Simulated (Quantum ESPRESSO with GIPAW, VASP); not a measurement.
# SiC (Moissanite 3C): NMR shieldings from two programs

The same structure and functional (PBE) go through two programs with their own PAW files. All values are calculated, scalar-relativistic and without spin-orbit coupling, include the cores, and leave out the macroscopic shape term.

Space group F-43m (No. 216); atoms are numbered in the order of the file.

```xyz
2
Lattice="0.0000 2.1790 2.1790 2.1790 0.0000 2.1790 2.1790 2.1790 0.0000" Properties=species:S:1:pos:R:3 pbc="T T T"
Si    0.0000    0.0000    0.0000
C     3.2685    3.2685    3.2685
```

- VASP 6.6.1: LCHIMAG, datasets Si and C (PBE 64), 560 eV, mesh 8×8×8
- gipaw.x (a patched development version of Quantum ESPRESSO): pslibrary recipes Si n and C n, 55 Ry, mesh 18×18×18

**Question.** How far do the isotropic shieldings agree, site by site?

```
site  like atoms  σ VASP (ppm)  σ gipaw.x (ppm)
 Si1           1         352.1            353.7
  C2           1         139.8            140.0
```

VASP and gipaw.x, which both use linear response, differ by -1.6 ppm on Si1 and by -0.1 ppm on C2, the extremes here. VASP's shape term for a sphere would add 18.1 ppm to every site.

Measured cost of this study's runs, whether or not they are used above (PBE, SiC, 2 atoms), on shared hosts:

| program | run | k-mesh | cutoff | hardware | wall time |
| --- | --- | --- | --- | --- | --- |
| Quantum ESPRESSO's pw.x | SCF | 18×18×18 | 55 Ry | 2 MPI ranks of Arm Neoverse V2 | 17 s |
| Quantum ESPRESSO's gipaw.x | NMR shieldings | 18×18×18 | 55 Ry | 2 MPI ranks of Arm Neoverse V2 | 2.4 min |
| VASP | NMR shieldings and field gradients | 8×8×8 | 560 eV | 2 MPI ranks of AMD EPYC 7R43 (Zen 3) | not given |

Each time is that of one step. Some steps read the files of earlier runs, which need not all be listed here.

[Logs are printed without paths, hosts, clocks, repeated set-up lines and the standing remarks that a program may print on its own settings, such as how far it seeks lower states.]

[Hosts, paths, dates, database ids (printed as entryN), source tags and the programs' standing remarks are cut or masked in the printed files.]

[This study's Quantum ESPRESSO runs used a patched development version (8.0dev).]
